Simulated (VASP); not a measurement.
Energy against volume of CoSi₂ (fluorite). These are vdW-DF2, VASP's PBE PAW potentials (set 64) (plane waves; VASP) values and carry that method's errors.

```
V (Å³/atom)  E (eV/atom)
-----------  -----------
12.804          -3.83937
13.212          -3.85796
13.621          -3.86373
14.030          -3.85911
14.438          -3.84687
```

Task: Fit a third-order Birch-Murnaghan equation of state.

Result: 
The volume per atom is 13.63 Å^3/atom and the bulk modulus is 1310 kbar. The pressure derivative of the bulk modulus is 7.45, which is unusually high for such a solid. It rests on five points at a single k-mesh (10×10×10) and is the least certain of the fitted values, so it shouldn't be taken as a property of CoSi₂. The lattice constant a comes out as 5.468 Å.

Measured: a 5.365 Å (computed value off by +1.9 %), as given by Ganesh Hegde et al., Applied Physics Letters (2014), arXiv:1405.1317. The calculation is for a static lattice, while the measured a holds thermal and zero-point effects, which expand the lattice. They therefore hide part of the overestimate and don't explain it.

The compound is CoSi2 in the fluorite structure. It was relaxed first, which changed the volume by +6 %. The run is not spin-polarised, so no magnetic state was tried.
